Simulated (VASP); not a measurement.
# BaTiO3 (Barioperovskite) (Amm2) in VASP: notebook

BaTiO3 (Barioperovskite) is run at these levels: LDA; tasks: single point, relaxation of cell and atoms.

All numbers are computed with VASP 6.6.1; they aren't measurements. Logs are shortened: lines on timing, memory, paths and dates and some standing lists are left out, and cuts for length are marked.

### 1 The cell of the first run

Symmetry: Amm2, No. 38, orthorhombic system. Conventional cell: a = 3.924 Å, b = 5.588 Å, c = 5.598 Å, α = 90.00°, β = 90.00°, γ = 90.00°. O (site symmetry mm2) has 2 Ti at 1.97 Å within 2.6 Å. O (site symmetry m) has 2 Ti at 1.88 to 2.08 Å within 2.5 Å. Within 2.5 Å of Ti (site symmetry mm2) lie 6 O at 1.88 to 2.08 Å. Within 3.6 Å of Ba (site symmetry mm2) lie 12 O at 2.73 to 2.86 Å and 8 Ti at 3.37 to 3.46 Å.

### 2 Single point, LDA

The input, INCAR:

```
SYSTEM = BaTiO3
PREC     = Accurate       ! precision mode
ENCUT    = 520            ! plane-wave cutoff, eV
EDIFF    = 1E-6           ! SCF threshold, eV
ISMEAR   = 0              ! smearing method
SIGMA    = 0.01           ! smearing width, eV
LREAL    = .FALSE.        ! projectors in reciprocal space
LASPH    = .TRUE.         ! aspherical terms in the spheres
NELM     = 60             ! most SCF steps
ALGO     = Normal         ! electronic algorithm
ISIF     = 2              ! what is computed and relaxed
LWAVE    = .FALSE.        ! write WAVECAR
LCHARG   = .FALSE.        ! write CHGCAR
NBANDS   = 28             ! bands
```

The input, KPOINTS:

```
regular mesh
0
G
  8 8 8
  0 0 0
```

The input, POSCAR:

```
BaTiO3
1.0
    3.9241903952      0.0000000000      0.0000000000
    0.0000000000      2.7940537468      2.7989758048
    0.0000000000     -2.7940537468      2.7989758048
O Ti Ba
3 1 1
Direct
    0.0000000000      0.4933467968      0.4933467968
    0.5000000000      0.4944833334      0.9889171114
    0.5000000000      0.9889171114      0.4944833334
    0.5000000000      0.5150584947      0.5150584947
    0.0000000000      0.0050742636      0.0050742636
```

Potentials or basis: VASP PAW LDA potentials, release 64 (O, Ti_sv, Ba_sv).

On the command line:

```
$ cat potpaw_LDA.64/O/POTCAR potpaw_LDA.64/Ti_sv/POTCAR potpaw_LDA.64/Ba_sv/POTCAR > POTCAR
$ mpirun -np 1 vasp_std > vasp.out
```

OUTCAR:

```text
SYSTEM = BaTiO3
   PREC = Accurate
   ENCUT = 520
   EDIFF = 1E-6
   ISMEAR = 0
   LREAL = .FALSE.
   LASPH = .TRUE.
   NELM = 60
   ISIF = 2

 ion  position               nearest neighbor table
   1  0.000  0.493  0.493-   4 1.97   4 1.97   5 2.73   5 2.79   5 2.79   5 2.86
   2  0.500  0.494  0.989-   4 1.88   4 2.08   5 2.76   5 2.76   5 2.82   5 2.82
   3  0.500  0.989  0.494-   4 1.88   4 2.08   5 2.76   5 2.76   5 2.82   5 2.82
   4  0.500  0.515  0.515-   2 1.88   3 1.88   1 1.97   1 1.97   3 2.08   2 2.08   5 3.37   5 3.37
                             5 3.41   5 3.41   5 3.41   5 3.41   5 3.46   5 3.46
   5  0.000  0.005  0.005-   1 2.73   2 2.76   3 2.76   2 2.76   3 2.76   1 2.79   1 2.79   3 2.82
                             2 2.82   3 2.82   2 2.82   1 2.86   4 3.37   4 3.37   4 3.41   4 3.41

  LATTYP: Found a base centered orthorhombic cell.
 ALAT       =     5.5881074936
 B/A-ratio  =     1.0017616189
 C/A-ratio  =     0.7022396043

  Lattice vectors:

 A1 = (   0.0000000000,   2.7940537468,  -2.7989758048)
 A2 = (   0.0000000000,   2.7940537468,   2.7989758048)
 A3 = (   3.9241903952,   0.0000000000,   0.0000000000)

Analysis of symmetry for initial positions (statically):
=====================================================================
 Subroutine PRICEL returns:
 Original cell was already a primitive cell.

 Routine SETGRP: Setting up the symmetry group for a
 base centered orthorhombic supercell.

 Subroutine GETGRP returns: Found  4 space group operations
 (whereof  4 operations were pure point group operations)
 out of a pool of  8 trial point group operations.

The static configuration has the point symmetry C_2v.

Analysis of symmetry for dynamics (positions and initial velocities):
=====================================================================
 Subroutine PRICEL returns:
 Original cell was already a primitive cell.

 Routine SETGRP: Setting up the symmetry group for a
 base centered orthorhombic supercell.

 Subroutine GETGRP returns: Found  4 space group operations
 (whereof  4 operations were pure point group operations)
 out of a pool of  8 trial point group operations.

The dynamic configuration has the point symmetry C_2v.

 Subroutine INISYM returns: Found  4 space group operations
 (whereof  4 operations are pure point group operations),
 and found     1 'primitive' translations

----------------------------------------------------------------------------------------

                                     Primitive cell

  volume of cell :      61.3782

  direct lattice vectors                    reciprocal lattice vectors
     3.924190395  0.000000000  0.000000000     0.254829633  0.000000000  0.000000000
     0.000000000  2.794053747  2.798975805     0.000000000  0.178951461  0.178636771
     0.000000000 -2.794053747  2.798975805     0.000000000 -0.178951461  0.178636771

  length of vectors
     3.924190395  3.954870655  3.954870655     0.254829633  0.252853162  0.252853162

  position of ions in fractional coordinates (direct lattice)
     0.000000000  0.493346797  0.493346797
     0.500000000  0.494483333  0.988917111
     0.500000000  0.988917111  0.494483333
     0.500000000  0.515058495  0.515058495
     0.000000000  0.005074264  0.005074264

  ion indices of the primitive-cell ions
   primitive index   ion index
                 1           1
                 2           2
                 3           3
                 4           4
                 5           5

----------------------------------------------------------------------------------------

 KPOINTS: regular mesh

Automatic generation of k-mesh.
 Grid dimensions read from file:
 generate k-points for:    8    8    8

 Generating k-lattice:

  Cartesian coordinates                     Fractional coordinates (reciprocal lattice)
     0.031853704  0.000000000  0.000000000     0.125000000  0.000000000  0.000000000
     0.000000000  0.022368933  0.022329596     0.000000000  0.125000000  0.000000000
     0.000000000 -0.022368933  0.022329596     0.000000000  0.000000000  0.125000000

  Length of vectors
     0.031853704  0.031606645  0.031606645

  Shift w.r.t. Gamma in fractional coordinates (k-lattice)
     0.000000000  0.000000000  0.000000000

 Subroutine IBZKPT returns following result:
 ===========================================

 Found    105 irreducible k-points:

 Following reciprocal coordinates:
            Coordinates               Weight
  0.000000  0.000000  0.000000      1.000000
  0.125000  0.000000  0.000000      2.000000
  0.250000  0.000000  0.000000      2.000000
  0.375000  0.000000  0.000000      2.000000
  0.500000  0.000000  0.000000      1.000000
  0.000000  0.125000  0.000000      4.000000
[... 16 lines left out ...]
  0.250000  0.500000  0.000000      4.000000
  0.375000  0.500000  0.000000      4.000000
 [... further k-points ...]
   k-points           NKPTS =    105   k-points in BZ     NKDIM =    105   number of bands    NBANDS=     28
   number of dos      NEDOS =    301   number of ions     NIONS =      5
   total plane-waves  NPLWV =  27000
   dimension x,y,z NGX =    30 NGY =   30 NGZ =   30
   dimension x,y,z NGXF=    60 NGYF=   60 NGZF=   60
   ions per type =               3   1   1
   NGX,Y,Z   is equivalent  to a cutoff of  12.71, 12.61, 12.61 a.u.
   NGXF,Y,Z  is equivalent  to a cutoff of  25.42, 25.22, 25.22 a.u.
 SYSTEM =  BaTiO3
   PREC   = accura    normal or accurate (medium, high low for compatibility)
   ISTART =      0    job   : 0-new  1-cont  2-samecut
   ICHARG =      2    charge: 1-file 2-atom 10-const
   ISPIN  =      1    spin polarized calculation?
   LNONCOLLINEAR =      F non collinear calculations
   LSORBIT =      F    spin-orbit coupling
   LASPH  =      T    aspherical Exc in radial PAW
   ENCUT  =  520.0 eV  38.22 Ry    6.18 a.u.   7.30  7.35  7.35*2*pi/ulx,y,z
   NELM   =     60;   NELMIN=  2; NELMDL= -5     # of ELM steps
   EDIFF  = 0.1E-05   stopping-criterion for ELM
   LREAL  =      F    real-space projection
   EDIFFG = 0.1E-04   stopping-criterion for IOM
   NSW    =      0    number of steps for IOM
   IBRION =     -1    ionic relax: 0-MD 1-quasi-New 2-CG
   NFREE  =      0    steps in history (QN), initial steepest desc. (CG)
   ISIF   =      2    stress and relaxation
   ISYM   =      2    0-nonsym 1-usesym 2-fastsym
   POTIM  = 0.5000    time-step for ionic-motion
   TEBEG  =    0.0;   TEEND  =   0.0 temperature during run
   PSTRESS=    0.0 pullay stress
   NELECT =      40.0000    total number of electrons
   NUPDOWN=      -1.0000    fix difference up-down
   EMIN   =  10.00;   EMAX   =-10.00  energy-range for DOS
   EFERMI =   0.00;   METHOD = LEGACY
   ISMEAR =     0;   SIGMA  =   0.01  broadening in eV -4-tet -1-fermi 0-gaus
   EFERMI_NEDOS =   21; number of points for ismear=-14 and -15
   IALGO  =     38    algorithm
   IMIX   =      4    mixing-type and parameters
     AMIX     =   0.40;   BMIX     =  1.00
     AMIX_MAG =   1.60;   BMIX_MAG =  1.00
  volume/ion in A,a.u.               =      12.28        82.84
  Fermi-wavevector in a.u.,A,eV,Ry     =   1.419352  2.682187 27.409762  2.014561
  Thomas-Fermi vector in A             =   2.540382
   LORBIT       =      0    0 simple, 1 ext, 2 COOP (PROOUT), +10 PAW based schemes
   GGA     = CA    functional components
   LHFCALC =     F    Hartree Fock is set to
   AEXX    =    0.0000 exact exchange contribution
   IVDW    =     0    specifies the selected vdW correction
   LEPSILON=     F    determine dielectric tensor
   LRPA    =     F    only Hartree local field effects (RPA)
 non-spin polarized calculation
 Gauss-broadening in eV      SIGMA  =   0.01
  energy-cutoff  :      520.00
  volume of cell :       61.38
 maximum number of plane-waves:      1675
 NGX is ok and might be reduce to    30
   NGX = 15   NGY = 15   NGZ = 15

 number of electron      40.0000003 magnetization

 Free energy of the ion-electron system (eV)
  ---------------------------------------------------
  ext. energy  EPLUGINS =         0.00000000
  ---------------------------------------------------
  free energy    TOTEN  =       -44.15822366 eV

  energy without entropy =      -44.15822366  energy(sigma->0) =      -44.15822366

 E-fermi :   3.9637     XC(G=0): -11.9558

 val. band max:        3.8697087678   @ k =   0.5000   0.5000   0.5000
 cond. band min:       5.8272613867   @ k =   0.0000   0.0000   0.0000
 fundamental gap:      1.9575526190
 Fermi energy:         3.9637499292

 k-point     1 :       0.0000    0.0000    0.0000
  band No.  band energies     occupation
      1     -51.7048      2.00000
      2     -28.3786      2.00000
      3     -28.3718      2.00000
      4     -28.3483      2.00000
      5     -20.7147      2.00000
      6     -12.8005      2.00000
[... 20 lines left out ...]
     27       8.8628      0.00000
     28      11.5345      0.00000

 k-point     2 :       0.1250    0.0000    0.0000
  band No.  band energies     occupation
      1     -51.7045      2.00000
      2     -28.3782      2.00000
      3     -28.3714      2.00000
      4     -28.3589      2.00000
      5     -20.6916      2.00000
      6     -12.8199      2.00000
[... 20 lines left out ...]
     27       9.1809      0.00000
     28      11.9221      0.00000

 k-point     3 :       0.2500    0.0000    0.0000
  band No.  band energies     occupation
      1     -51.7040      2.00000
      2     -28.3845      2.00000
      3     -28.3771      2.00000
      4     -28.3702      2.00000
      5     -20.6349      2.00000
      6     -12.9293      2.00000
[... 20 lines left out ...]
     27       9.9990      0.00000
     28      12.4015      0.00000

 k-point     4 :       0.3750    0.0000    0.0000
  band No.  band energies     occupation
      1     -51.7034      2.00000
      2     -28.4098      2.00000
      3     -28.3760      2.00000
      4     -28.3692      2.00000
      5     -20.5766      2.00000
      6     -13.0843      2.00000
[... 578 lines left out ...]
     27      11.8875      0.00000
     28      12.4779      0.00000

 k-point    23 :       0.2500    0.5000    0.0000
  band No.  band energies     occupation
      1     -51.7026      2.00000
      2     -28.4390      2.00000
      3     -28.3806      2.00000
      4     -28.3707      2.00000
      5     -20.5107      2.00000
      6     -12.8447      2.00000
[... 20 lines left out ...]
     27      12.6379      0.00000
     28      12.9327      0.00000

 k-point    24 :       0.3750    0.5000    0.0000
  band No.  band energies     occupation
      1     -51.7021      2.00000
      2     -28.4371      2.00000
      3     -28.4051      2.00000
      4     -28.3698      2.00000
      5     -20.4749      2.00000
      6     -12.5961      2.00000
[... 20 lines left out ...]
     27      12.1177      0.00000
     28      13.7449      0.00000

 [... further k-points ...]

------------------------ aborting loop because EDIFF is reached ----------------------------------------

  FORCE on cell =-STRESS in cart. coord.  units (eV):
  Direction    XX          YY          ZZ          XY          YZ          ZX
  --------------------------------------------------------------------------------------
  -------------------------------------------------------------------------------------
  Total        0.9206437      0.9516867      0.9360258      0.0000000      0.0000000      0.0000000
  in kB       24.0319056     24.8422332     24.4334302      0.0000000      0.0000000      0.0000000
  external PRESSURE =      24.4358563 kB  Pullay stress =       0.0000000 kB

 VOLUME and BASIS-vectors are now :
 -----------------------------------------------------------------------------
  energy-cutoff  :      520.00
  volume of cell :       61.38
      direct lattice vectors                 reciprocal lattice vectors
     3.924190395  0.000000000  0.000000000     0.254829633  0.000000000  0.000000000
     0.000000000  2.794053747  2.798975805     0.000000000  0.178951461  0.178636771
     0.000000000 -2.794053747  2.798975805     0.000000000 -0.178951461  0.178636771

 POSITION                                       TOTAL-FORCE (eV/Angst)
 -----------------------------------------------------------------------------------
      0.00000      0.00000      2.76173         0.000000      0.000000      0.016741
      1.96210     -1.38147      4.15200         0.000000     -0.033615      0.048635
      1.96210      1.38147      4.15200         0.000000      0.033615      0.048635
      1.96210      0.00000      2.88327         0.000000      0.000000     -0.078102
      0.00000      0.00000      0.02841         0.000000      0.000000     -0.035910
 -----------------------------------------------------------------------------------
    total drift:                                0.000000      0.000002     -0.000332

  FREE ENERGIE OF THE ION-ELECTRON SYSTEM (eV)
  ---------------------------------------------------
  free  energy   TOTEN  =       -44.1582236645 eV

  energy  without entropy=      -44.1582236645  energy(sigma->0) =      -44.15822366
```

Run time: 1.8 min. Hardware: 1 thread of Intel Xeon 6975P-C (Granite Rapids), shared host; peak memory 0.28 GiB.

Results:

```yaml
Free_energy: -44.1582 eV
Pressure: 2.4 GPa
Largest_force: 0.078 eV/Å
Band_gap_on_the_k_mesh: 1.96 eV, indirect (least direct gap 2.19 eV)
```

Forces on the atoms (eV/Å):
```
O    0.000  0.000  0.017
O    0.000 -0.034  0.049
O    0.000  0.034  0.049
Ti   0.000  0.000 -0.078
Ba   0.000  0.000 -0.036
```

Caveat: spin-orbit coupling is left out, which moves the levels of the heavy elements.

### 3 Relaxation of cell and atoms, LDA

The input, INCAR:

```
SYSTEM = BaTiO3
PREC = Accurate
ENCUT = 600
EDIFF = 1E-6
ISMEAR = 0
SIGMA = 0.01
LREAL = .False.
LASPH = .True.
NELM = 60
ALGO = Normal
ISIF = 3
LWAVE = .False.
LCHARG = .False.
IBRION = 2
NSW = 80
EDIFFG = -0.001
```

The input, KPOINTS:

```
Automatic mesh
0
Gamma
  8 8 8
  0 0 0
```

The input, POSCAR:

```
BaTiO3
1.0
    3.9240292215      0.0000000000      0.0000000000
    0.0000000000      2.7944207248      2.7989419089
    0.0000000000     -2.7944207248      2.7989419089
O Ti Ba
3 1 1
Direct
    0.0000000000      0.4933427498      0.4933427498
    0.5000000000      0.4945075461      0.9889366771
    0.5000000000      0.9889366771      0.4945075461
    0.5000000000      0.5150396014      0.5150396014
    0.0000000000      0.0050534255      0.0050534255
```

Potentials or basis: VASP PAW LDA potentials, release 64 (O, Ti_sv, Ba_sv).

On the command line:

```
$ cat potpaw_LDA.64/O/POTCAR potpaw_LDA.64/Ti_sv/POTCAR potpaw_LDA.64/Ba_sv/POTCAR > POTCAR
$ mpirun -np 1 vasp_std > vasp.out
```

Run time: 8.6 min. Hardware: 1 thread of Intel Xeon 6975P-C (Granite Rapids), shared host; peak memory 0.32 GiB.

It converged, with:

```yaml
Free_energy: -44.1704 eV
Relaxed_volume: 12.42 Å³/atom
Relaxed_cell: a = 3.939 Å, b = 3.970 Å, c = 3.970 Å, α = 89.90°, β = 90.00°, γ = 90.00°
Space_group_after_relaxing_to_0.05_Å: Amm2 (No. 38)
Energy_gained_by_relaxing: 1.0 meV/atom
Ionic_steps: 26
Pressure_after_relaxing: 0.0 GPa
Band_gap_on_the_k_mesh: 1.93 eV, indirect (least direct gap 2.17 eV)
```

The path:
```csv
step,energy change (eV),largest force (eV/Å),pressure (GPa),volume (Å³)
1,0.0000,0.0726,2.19,61.38
2,0.0021,0.1193,-2.52,62.89
3,-0.0047,0.0320,0.00,62.06
4,-0.0047,0.0308,0.03,62.05
5,-0.0049,0.0147,0.04,62.06
6,-0.0049,0.0071,0.04,62.08
7,-0.0049,0.0075,0.03,62.08
8,-0.0049,0.0030,-0.01,62.10
9,-0.0049,0.0032,-0.05,62.10
10,-0.0049,0.0031,-0.07,62.10
11,-0.0049,0.0033,-0.05,62.10
12,-0.0049,0.0033,-0.04,62.10
13,-0.0049,0.0033,0.02,62.07
14,-0.0049,0.0023,0.02,62.08
15,-0.0049,0.0019,0.01,62.08
16,-0.0049,0.0020,0.00,62.09
17,-0.0049,0.0020,-0.01,62.09
18,-0.0049,0.0022,-0.01,62.08
19,-0.0049,0.0020,0.00,62.08
20,-0.0049,0.0020,0.01,62.08
21,-0.0049,0.0008,0.00,62.08
22,-0.0049,0.0043,0.02,62.08
23,-0.0049,0.0009,0.01,62.08
24,-0.0049,0.0005,0.01,62.08
25,-0.0049,0.0004,0.01,62.08
26,-0.0049,0.0008,0.01,62.08
```

Final structure:
```
O Ti Ba
1.0
     3.93860    0.00000    0.00000
     0.00000    2.80502    2.80973
     0.00000   -2.80502    2.80973
O Ti Ba
3 1 1
Direct
  0.00000 0.49380 0.49380
  0.50000 0.49488 0.98878
  0.50000 0.98878 0.49488
  0.50000 0.51495 0.51495
  0.00000 0.00447 0.00447
```

Levels at points of the mesh, in eV from the valence-band top:
```tsv
k point	band 16	band 17	band 18	band 19	band 20	band 21	band 22	band 23	band 24
(0.00, 0.00, 0.00)	-1.29	-1.18	-0.32	-0.31	-0.24	1.93	2.05	2.12	4.39
(0.50, 0.00, 0.00)	-2.20	-1.84	-1.74	-0.97	-0.87	2.27	3.72	3.80	4.40
(0.00, 0.50, 0.00)	-2.03	-1.93	-1.81	-0.84	-0.75	2.15	3.74	3.76	4.39
(0.50, 0.50, 0.00)	-2.87	-1.70	-0.88	-0.87	-0.09	3.78	3.78	4.16	5.12
(0.00, 0.50, 0.50)	-2.89	-1.67	-0.87	-0.84	-0.18	3.75	3.77	4.13	5.26
(0.50, 0.50, 0.50)	-2.39	-2.38	-0.08	-0.01	0.00	4.41	4.43	4.48	6.69
```

Caveat: spin-orbit coupling is left out, which moves the levels of the heavy elements.
